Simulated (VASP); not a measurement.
# Si31Mo (a cell with a defect) in VASP: notebook

Aim: see how the results for Si31Mo (a cell with a defect) move with the level of theory and the settings. Levels: PBE, LDA. Tasks: single point.

Program: VASP 6.6.1. These are calculated values, not measurements. Logs are shortened: lines on timing, memory, paths and dates and some standing lists are left out, and cuts for length are marked.

## 1. The cell of the first run

The cell holds a defect, 32 atoms: a = 9.474 Å, b = 9.474 Å, c = 9.474 Å, α = 109.47°, β = 109.47°, γ = 109.47°.

## 2. Single point, PBE

File INCAR:

```
SYSTEM = Si31Mo
ALGO = Normal
EDIFF = 1E-6
ENCUT = 400
GGA = PE
GGA_COMPAT = .False.
ISIF = 2
ISMEAR = 0
LASPH = .True.
LCHARG = .True.
LELF = .True.
LREAL = Auto
LVHAR = .True.
LWAVE = .False.
NBANDS = 91
NELECT = 136.0
NELM = 120
PREC = Accurate
SIGMA = 0.01
```

File KPOINTS:

```
Automatic mesh
0
Gamma
  1 1 1
  0.25 0.25 0.25
```

File POSCAR:

```
Si31Mo
1.0
   -5.4697269700      5.4697269700      5.4697269700
    5.4697269700     -5.4697269700      5.4697269700
    5.4697269700      5.4697269700     -5.4697269700
Si Mo
31 1
Direct
   -0.0013669062     -0.0017557742      0.2499598625
   -0.0013285941      0.2495199668     -0.0012626917
    0.0011093852      0.4994811727      0.7513197048
    0.0010517740      0.7508117077      0.4999461457
    0.2500098588     -0.0016781892     -0.0011475286
    0.2486152791      0.2480948301      0.7498717578
    0.2433163670      0.4994634592      0.5000121740
    0.2486842619      0.7494586082      0.2487036911
    0.4998919538      0.0005742460      0.7512301909
    0.4999535972      0.2433515270      0.5001282950
    0.5000120633      0.4995305372      0.2436100900
    0.4999115148      0.7507616323      0.0010909955
    0.7511738426      0.0006347577      0.4999828483
    0.7497605712      0.2481456487      0.2487110440
    0.7511861444      0.4994457701      0.0011145209
    0.7559430102      0.7553480553      0.7558981201
   -0.0001337266     -0.0005007129      0.4998872037
   -0.0030183971      0.2457287325      0.2461993200
   -0.0000718896      0.4995040196      0.0000159957
    0.0027647381      0.7486233917      0.7490898680
    0.2461992467     -0.0032517250      0.2463477919
    0.2461897005      0.2457920836     -0.0028263518
    0.2507775005      0.4994054959      0.7537320082
    0.2507465263      0.7531686047      0.4999286166
    0.4998460597     -0.0005331844     -0.0000675793
    0.4999051835      0.2502867436      0.7537013146
    0.4999266679      0.7531977843      0.2507839897
    0.7489563703      0.0021273963      0.7490436694
    0.7535350130      0.2503870251      0.5000216874
    0.7536092065      0.4994538371      0.2508409645
    0.7489406852      0.7485191293      0.0026418927
    0.4993757264      0.4992677291      0.4995891472
```

Potentials or basis: VASP PAW PBE potentials, release 64 (Si, Mo_sv).

Started as:

```console
cat potpaw_PBE.64/Si/POTCAR potpaw_PBE.64/Mo_sv/POTCAR > POTCAR
mpirun -np 1 vasp_std > vasp.out
```

OUTCAR:

```text
SYSTEM = Si31Mo
   EDIFF = 1E-6
   ENCUT = 400
   GGA = PE
   ISIF = 2
   ISMEAR = 0
   LASPH = .True.
   LREAL = Auto
   NELECT = 136.0
   NELM = 120
   PREC = Accurate

 ion  position               nearest neighbor table
   1  0.999  0.998  0.250-  31 2.36  17 2.36  21 2.36  18 2.36
   2  0.999  0.250  0.999-  28 2.36  19 2.36  22 2.36  18 2.36
   3  0.001  0.499  0.751-  23 2.36  19 2.36  29 2.36  20 2.36
   4  0.001  0.751  0.500-  24 2.36  17 2.36  30 2.36  20 2.36
   5  0.250  0.998  0.999-  20 2.36  25 2.36  21 2.36  22 2.36
   6  0.249  0.248  0.750-  22 2.36  17 2.36  26 2.36  23 2.36
[... 24 lines left out ...]
  31  0.749  0.749  0.003-   1 2.36  12 2.36  15 2.36  16 2.38
  32  0.499  0.499  0.500-   7 2.43  11 2.43  10 2.43  16 2.43

  LATTYP: Found a body centered cubic cell.
 ALAT       =    10.9394539400

  Lattice vectors:

 A1 = (  -5.4697269700,   5.4697269700,   5.4697269700)
 A2 = (   5.4697269700,  -5.4697269700,   5.4697269700)
 A3 = (   5.4697269700,   5.4697269700,  -5.4697269700)

Analysis of symmetry for initial positions (statically):
=====================================================================
 Subroutine PRICEL returns:
 Original cell was already a primitive cell.

 Routine SETGRP: Setting up the symmetry group for a
 body centered cubic supercell.

 Subroutine GETGRP returns: Found  1 space group operations
 (whereof  1 operations were pure point group operations)
 out of a pool of 48 trial point group operations.

The static configuration has the point symmetry C_1 .

Analysis of symmetry for dynamics (positions and initial velocities):
=====================================================================
 Subroutine PRICEL returns:
 Original cell was already a primitive cell.

 Routine SETGRP: Setting up the symmetry group for a
 body centered cubic supercell.

 Subroutine GETGRP returns: Found  1 space group operations
 (whereof  1 operations were pure point group operations)
 out of a pool of 48 trial point group operations.

The dynamic configuration has the point symmetry C_1 .

 Subroutine INISYM returns: Found  1 space group operations
 (whereof  1 operations are pure point group operations),
 and found     1 'primitive' translations

----------------------------------------------------------------------------------------

                                     Primitive cell

  volume of cell :     654.5713

  direct lattice vectors                    reciprocal lattice vectors
    -5.469726970  5.469726970  5.469726970     0.000000000  0.091412241  0.091412241
     5.469726970 -5.469726970  5.469726970     0.091412241  0.000000000  0.091412241
     5.469726970  5.469726970 -5.469726970     0.091412241  0.091412241  0.000000000

  length of vectors
     9.473845016  9.473845016  9.473845016     0.129276431  0.129276431  0.129276431

  position of ions in fractional coordinates (direct lattice)
     0.998633094  0.998244226  0.249959862
     0.998671406  0.249519967  0.998737308
     0.001109385  0.499481173  0.751319705
     0.001051774  0.750811708  0.499946146
     0.250009859  0.998321811  0.998852471
     0.248615279  0.248094830  0.749871758
[... 24 lines left out ...]
     0.748940685  0.748519129  0.002641893
     0.499375726  0.499267729  0.499589147

  ion indices of the primitive-cell ions
   primitive index   ion index
                 1           1
                 2           2
                 3           3
                 4           4
                 5           5
                 6           6
[... 24 lines left out ...]
                31          31
                32          32

----------------------------------------------------------------------------------------

 KPOINTS: Automatic mesh

Automatic generation of k-mesh.
 Grid dimensions read from file:
 generate k-points for:    1    1    1

 Generating k-lattice:

  Cartesian coordinates                     Fractional coordinates (reciprocal lattice)
     0.000000000  0.091412241  0.091412241     1.000000000  0.000000000  0.000000000
[... 44 lines left out ...]
   PSTRESS=    0.0 pullay stress
   NELECT =     136.0000    total number of electrons
   NUPDOWN=      -1.0000    fix difference up-down
   EMIN   =  10.00;   EMAX   =-10.00  energy-range for DOS
   EFERMI =   0.00;   METHOD = LEGACY
   ISMEAR =     0;   SIGMA  =   0.01  broadening in eV -4-tet -1-fermi 0-gaus
   EFERMI_NEDOS =   21; number of points for ismear=-14 and -15
   IALGO  =     38    algorithm
   IMIX   =      4    mixing-type and parameters
     AMIX     =   0.40;   BMIX     =  1.00
     AMIX_MAG =   1.60;   BMIX_MAG =  1.00
  volume/ion in A,a.u.               =      20.46       138.04
  Fermi-wavevector in a.u.,A,eV,Ry     =   0.969621  1.832319 12.791728  0.940165
  Thomas-Fermi vector in A             =   2.099689
   LORBIT       =      0    0 simple, 1 ext, 2 COOP (PROOUT), +10 PAW based schemes
   GGA     = PE    functional components
   LHFCALC =     F    Hartree Fock is set to
   AEXX    =    0.0000 exact exchange contribution
   IVDW    =     0    specifies the selected vdW correction
   LEPSILON=     F    determine dielectric tensor
   LRPA    =     F    only Hartree local field effects (RPA)
 non-spin polarized calculation
 Gauss-broadening in eV      SIGMA  =   0.01
  energy-cutoff  :      400.00
  volume of cell :      654.57
 maximum number of plane-waves:     11872
 NGX is ok and might be reduce to    64
   NGX = 31   NGY = 31   NGZ = 31

 number of electron     135.9999987 magnetization

 Free energy of the ion-electron system (eV)
  ---------------------------------------------------
  ext. energy  EPLUGINS =         0.00000000
  ---------------------------------------------------
  free energy    TOTEN  =      -184.80403400 eV

  energy without entropy =     -184.80403400  energy(sigma->0) =     -184.80403400

 E-fermi :   5.1664     XC(G=0):  -9.3326

 val. band max:        4.9486248105   @ k =   0.2500   0.2500   0.2500
 cond. band min:       5.2651951139   @ k =   0.2500   0.2500   0.2500
 fundamental gap:      0.3165703033
 Fermi energy:         5.1663921353

 k-point     1 :       0.2500    0.2500    0.2500
  band No.  band energies     occupation
      1     -55.1759      2.00000
      2     -29.3187      2.00000
      3     -29.3164      2.00000
      4     -29.3149      2.00000
      5      -5.3221      2.00000
      6      -5.3216      2.00000
[... 72 lines left out ...]
     79       7.3709      0.00000
     80       7.4124      0.00000
 [bands above 80 left out]

------------------------ aborting loop because EDIFF is reached ----------------------------------------

  FORCE on cell =-STRESS in cart. coord.  units (eV):
  Direction    XX          YY          ZZ          XY          YZ          ZX
  --------------------------------------------------------------------------------------
  -------------------------------------------------------------------------------------
  Total      -15.2593612    -15.2501277    -15.2522470     -0.0152678      0.0072686     -0.0556232
  in kB      -37.3499478    -37.3273472    -37.3325346     -0.0373706      0.0177911     -0.1361474
  external PRESSURE =     -37.3366099 kB  Pullay stress =       0.0000000 kB

 VOLUME and BASIS-vectors are now :
 -----------------------------------------------------------------------------
  energy-cutoff  :      400.00
  volume of cell :      654.57
      direct lattice vectors                 reciprocal lattice vectors
    -5.469726970  5.469726970  5.469726970     0.000000000  0.091412241  0.091412241
     5.469726970 -5.469726970  5.469726970     0.091412241  0.000000000  0.091412241
     5.469726970  5.469726970 -5.469726970     0.091412241  0.091412241  0.000000000

 POSITION                                       TOTAL-FORCE (eV/Angst)
 -----------------------------------------------------------------------------------
      1.36509      1.36934      9.55516         0.001256     -0.000176     -0.000586
      1.36517      9.56047      1.36445         0.000232     -0.004374     -0.001231
      6.83547      1.38356     -1.37142         0.000386     -0.003340      0.001186
      6.83555     -1.36641      1.37792        -0.002752      0.002608      0.003311
      9.55651      1.37039      1.36458         0.000066     -0.001086      0.001508
      4.09875      4.10444     -1.38473         0.002703     -0.001431      0.000902
[... 24 lines left out ...]
      0.01214      0.01676      8.17625        -0.002662      0.001608      0.003686
      2.73203      2.73321      2.72969         0.001253      0.003414      0.001091
 -----------------------------------------------------------------------------------
    total drift:                               -0.000734     -0.000646     -0.002308

  FREE ENERGIE OF THE ION-ELECTRON SYSTEM (eV)
  ---------------------------------------------------
  free  energy   TOTEN  =      -184.8040339956 eV

  energy  without entropy=     -184.8040339956  energy(sigma->0) =     -184.80403400
```

Wall time 5.3 min (1 thread of Intel Xeon 8259CL, shared host); peak memory 0.54 GiB.

Results:

```
Free energy   : -184.8040 eV
Largest force : 0.012 eV/Å
```

Forces on the atoms (eV/Å):
```
Si   0.001  0.000 -0.001
Si   0.000 -0.004 -0.001
Si   0.000 -0.003  0.001
Si  -0.003  0.003  0.003
Si   0.000 -0.001  0.002
Si   0.003 -0.001  0.001
Si   0.005 -0.005 -0.005
Si   0.000 -0.003 -0.002
Si   0.003  0.000 -0.001
Si  -0.009  0.005 -0.007
Si  -0.005 -0.009  0.005
Si   0.005 -0.001 -0.002
Si   0.001 -0.001  0.004
Si   0.000 -0.002  0.002
Si   0.002  0.001  0.000
Si   0.008  0.006  0.007
Si   0.000  0.001 -0.004
Si   0.001  0.002  0.001
Si  -0.002  0.001 -0.002
Si   0.003  0.000 -0.004
Si  -0.002  0.003  0.002
Si  -0.001  0.002  0.000
Si  -0.002 -0.005  0.002
Si   0.000 -0.001 -0.002
Si   0.000  0.003 -0.002
Si  -0.002 -0.002  0.001
Si   0.000  0.002 -0.003
Si  -0.001  0.004  0.002
Si  -0.003  0.003 -0.003
Si  -0.001 -0.002  0.000
Si  -0.003  0.002  0.004
Mo   0.001  0.003  0.001
```

Caveat: the k points lie up to 0.81 Å⁻¹ apart, too coarse for converged energies, forces and pressures; the cell carries a net charge on a neutralising background, which shifts energy and pressure; the cell is charged against a uniform background, so pressure and absolute levels hang on convention.

## 3. Single point, LDA

File INCAR:

```
ALGO = Normal
EDIFF = 1E-6
ENCUT = 400
GGA = CA
GGA_COMPAT = F
ISIF = 2
ISMEAR = -1
LASPH = T
LCHARG = F
LREAL = Auto
LWAVE = F
NBANDS = 91
NELECT = 140.0
NELM = 120
PREC = Accurate
SIGMA = 0.01
```

KPOINTS is that of step 2.

File POSCAR:

```
Si31Mo
1.0
   -5.4697269702      5.4697269702      5.4697269702
    5.4697269702     -5.4697269702      5.4697269702
    5.4697269702      5.4697269702     -5.4697269702
Si Mo
31 1
Direct
    0.0003057532     -0.0000633634      0.2498898290
    0.0004753705      0.2505215323     -0.0005068800
   -0.0004770201      0.4995471154      0.7496769292
   -0.0004002290      0.7502810479      0.4990333753
    0.2508950348     -0.0000992824     -0.0007629295
    0.2491992162      0.2489466038      0.7477691351
    0.2493759970      0.4999567021      0.4992244646
    0.2491681126      0.7484903432      0.2482323617
    0.5000566353     -0.0006796006      0.7497063458
    0.4998755704      0.2487291096      0.4989965280
    0.4999235729      0.4994252247      0.2481012573
    0.5000638466      0.7502335522     -0.0011108907
    0.7505391583     -0.0006474973      0.4990961605
    0.7490410876      0.2489537325      0.2483028654
    0.7504952621      0.4995927058     -0.0013696136
    0.7503149144      0.7500120821      0.7493249729
   -0.0002178651     -0.0004339596      0.4988765228
   -0.0011172454      0.2500526145      0.2495518016
   -0.0001971604      0.4993379646     -0.0010449219
    0.0011709466      0.7511358837      0.7505780023
    0.2502415485     -0.0017806946      0.2491966293
    0.2502922771      0.2498451532     -0.0024946100
    0.2483739581      0.4997584716      0.7488471391
    0.2483855222      0.7495283359      0.4990154104
    0.4999165083     -0.0005183209     -0.0010454182
    0.4998962476      0.2479897861      0.7487166987
    0.4999546293      0.7492850912      0.2476014353
    0.7516856869      0.0009726736      0.7507324068
    0.7496797552      0.2481053414      0.4989392700
    0.7497814549      0.4996395367      0.2474550288
    0.7515429563      0.7512096416      0.0001468385
    0.4996947332      0.4993111131      0.4987004546
```

Potentials or basis: VASP PAW LDA potentials, release 64 (Si, Mo_sv).

Started as:

```console
cat potpaw_LDA.64/Si/POTCAR potpaw_LDA.64/Mo_sv/POTCAR > POTCAR
mpirun -np 1 vasp_std > vasp.out
```

Run time: 3.5 min. Hardware: 1 thread of Intel Xeon 8259CL, shared host; peak memory 0.41 GiB.

The run converged. Its results:

- Free energy: -180.1920 eV
- Largest force: 0.164 eV/Å

Forces in eV/Å, atoms in the order of the input:
```
Si   0.001  0.004 -0.003
Si   0.003 -0.003  0.001
Si   0.000  0.001  0.003
Si   0.002 -0.001  0.003
Si  -0.001  0.003  0.001
Si   0.005  0.003 -0.004
Si  -0.098  0.091  0.087
Si   0.000  0.001  0.001
Si  -0.001  0.000 -0.001
Si   0.090 -0.094  0.097
Si   0.098  0.095 -0.091
Si   0.000 -0.007  0.003
Si  -0.002  0.000  0.004
Si  -0.003 -0.003 -0.003
Si  -0.001  0.003  0.004
Si  -0.093 -0.087 -0.084
Si  -0.006  0.000  0.002
Si  -0.006 -0.002  0.004
Si   0.001 -0.003  0.004
Si  -0.001 -0.004 -0.003
Si   0.006 -0.006  0.002
Si   0.004  0.003 -0.008
Si  -0.006  0.005  0.003
Si  -0.004  0.004  0.001
Si   0.003  0.003  0.002
Si   0.004 -0.002  0.004
Si   0.002  0.002 -0.003
Si  -0.004 -0.006 -0.005
Si   0.002 -0.002 -0.004
Si   0.002  0.001 -0.007
Si  -0.001  0.000 -0.008
Mo   0.004  0.003 -0.001
```

Levels at points of the mesh, in eV from the Fermi level:
| k point | band 68 | band 69 | band 70 | band 71 | band 72 | band 73 |
| --- | --- | --- | --- | --- | --- | --- |
| (0.25, 0.25, 0.25) | -1.38 | -0.40 | -0.40 | 0.69 | 0.69 | 0.69 |

Caveat: the k points lie up to 0.81 Å⁻¹ apart, too coarse for converged energies, forces and pressures; the cell carries a net charge on a neutralising background, which shifts energy and pressure; the cell is charged against a uniform background, so pressure and absolute levels hang on convention.

## 4. Single point, LDA

File INCAR:

```
SYSTEM = Si31Mo
ALGO     = Normal         ! electronic algorithm
EDIFF    = 1E-6           ! SCF threshold, eV
ENCUT    = 400            ! plane-wave cutoff, eV
GGA      = CA             ! functional
GGA_COMPAT= .FALSE.      
ISIF     = 2              ! what is computed and relaxed
ISMEAR   = -1             ! smearing method
LASPH    = .TRUE.         ! aspherical terms in the spheres
LCHARG   = .FALSE.        ! write CHGCAR
LREAL    = Auto         
LWAVE    = .FALSE.        ! write WAVECAR
NBANDS   = 91             ! bands
NELECT   = 136.0        
NELM     = 120            ! most SCF steps
PREC     = Accurate       ! precision mode
SIGMA    = 0.01           ! smearing width, eV
```

KPOINTS is that of step 3.

File POSCAR:

```
Si31Mo
1.0
   -5.4697269702      5.4697269702      5.4697269702
    5.4697269702     -5.4697269702      5.4697269702
    5.4697269702      5.4697269702     -5.4697269702
Si Mo
31 1
Direct
   -0.0013669062     -0.0017557742      0.2499598625
   -0.0013285941      0.2495199668     -0.0012626917
    0.0011093852      0.4994811727      0.7513197048
    0.0010517740      0.7508117077      0.4999461457
    0.2500098588     -0.0016781892     -0.0011475286
    0.2486152791      0.2480948301      0.7498717578
    0.2433163670      0.4994634592      0.5000121740
    0.2486842619      0.7494586082      0.2487036911
    0.4998919538      0.0005742460      0.7512301909
    0.4999535972      0.2433515270      0.5001282950
    0.5000120633      0.4995305372      0.2436100900
    0.4999115148      0.7507616323      0.0010909955
    0.7511738426      0.0006347577      0.4999828483
    0.7497605712      0.2481456487      0.2487110440
    0.7511861444      0.4994457701      0.0011145209
    0.7559430102      0.7553480553      0.7558981201
   -0.0001337266     -0.0005007129      0.4998872037
   -0.0030183971      0.2457287325      0.2461993200
   -0.0000718896      0.4995040196      0.0000159957
    0.0027647381      0.7486233917      0.7490898680
    0.2461992467     -0.0032517250      0.2463477919
    0.2461897005      0.2457920836     -0.0028263518
    0.2507775005      0.4994054959      0.7537320082
    0.2507465263      0.7531686047      0.4999286166
    0.4998460597     -0.0005331844     -0.0000675793
    0.4999051835      0.2502867436      0.7537013146
    0.4999266679      0.7531977843      0.2507839897
    0.7489563703      0.0021273963      0.7490436694
    0.7535350130      0.2503870251      0.5000216874
    0.7536092065      0.4994538371      0.2508409645
    0.7489406852      0.7485191293      0.0026418927
    0.4993757264      0.4992677291      0.4995891472
```

Started as:

```console
cat potpaw_LDA.64/Si/POTCAR potpaw_LDA.64/Mo_sv/POTCAR > POTCAR
mpirun -np 1 vasp_std > vasp.out
```

It took 4.2 min on 1 thread of Intel Xeon 8259CL, shared host; peak memory 0.42 GiB.

It converged, with:

```yaml
Free_energy: -201.9200 eV
Largest_force: 0.215 eV/Å
```

Forces in eV/Å, atoms in the order of the input:
```
Si  -0.004 -0.006 -0.021
Si  -0.005 -0.025 -0.007
Si  -0.005  0.018  0.007
Si  -0.008  0.008  0.024
Si  -0.021 -0.006 -0.004
Si   0.008  0.004 -0.020
Si  -0.124  0.124  0.124
Si   0.005 -0.024  0.004
Si   0.024 -0.005  0.005
Si   0.120 -0.125  0.123
Si   0.124  0.120 -0.124
Si   0.025  0.005 -0.008
Si   0.006 -0.006  0.025
Si  -0.021  0.004  0.007
Si   0.007  0.022 -0.005
Si  -0.121 -0.123 -0.122
Si   0.000  0.001 -0.004
Si   0.016 -0.004 -0.005
Si  -0.002  0.001 -0.002
Si   0.017  0.005  0.002
Si  -0.008  0.018 -0.004
Si  -0.007 -0.004  0.015
Si   0.003 -0.020 -0.004
Si   0.006 -0.007 -0.017
Si  -0.001  0.002 -0.002
Si  -0.017  0.004 -0.005
Si  -0.015 -0.004  0.003
Si   0.005  0.018  0.008
Si  -0.008  0.008 -0.018
Si  -0.006 -0.017  0.006
Si   0.003  0.007  0.018
Mo   0.002  0.005  0.003
```

Levels at points of the mesh, in eV from the Fermi level:
```
           k point  band 64  band 65  band 66  band 67  band 68  band 69  band 70  band 71  band 72  band 73
(0.25, 0.25, 0.25)    -0.29    -0.29    -0.15    -0.15    -0.15     0.14     0.14     1.79     1.79     1.79
```

Caveat: the k points lie up to 0.81 Å⁻¹ apart, too coarse for converged energies, forces and pressures; the cell carries a net charge on a neutralising background, which shifts energy and pressure; the cell is charged against a uniform background, so pressure and absolute levels hang on convention.
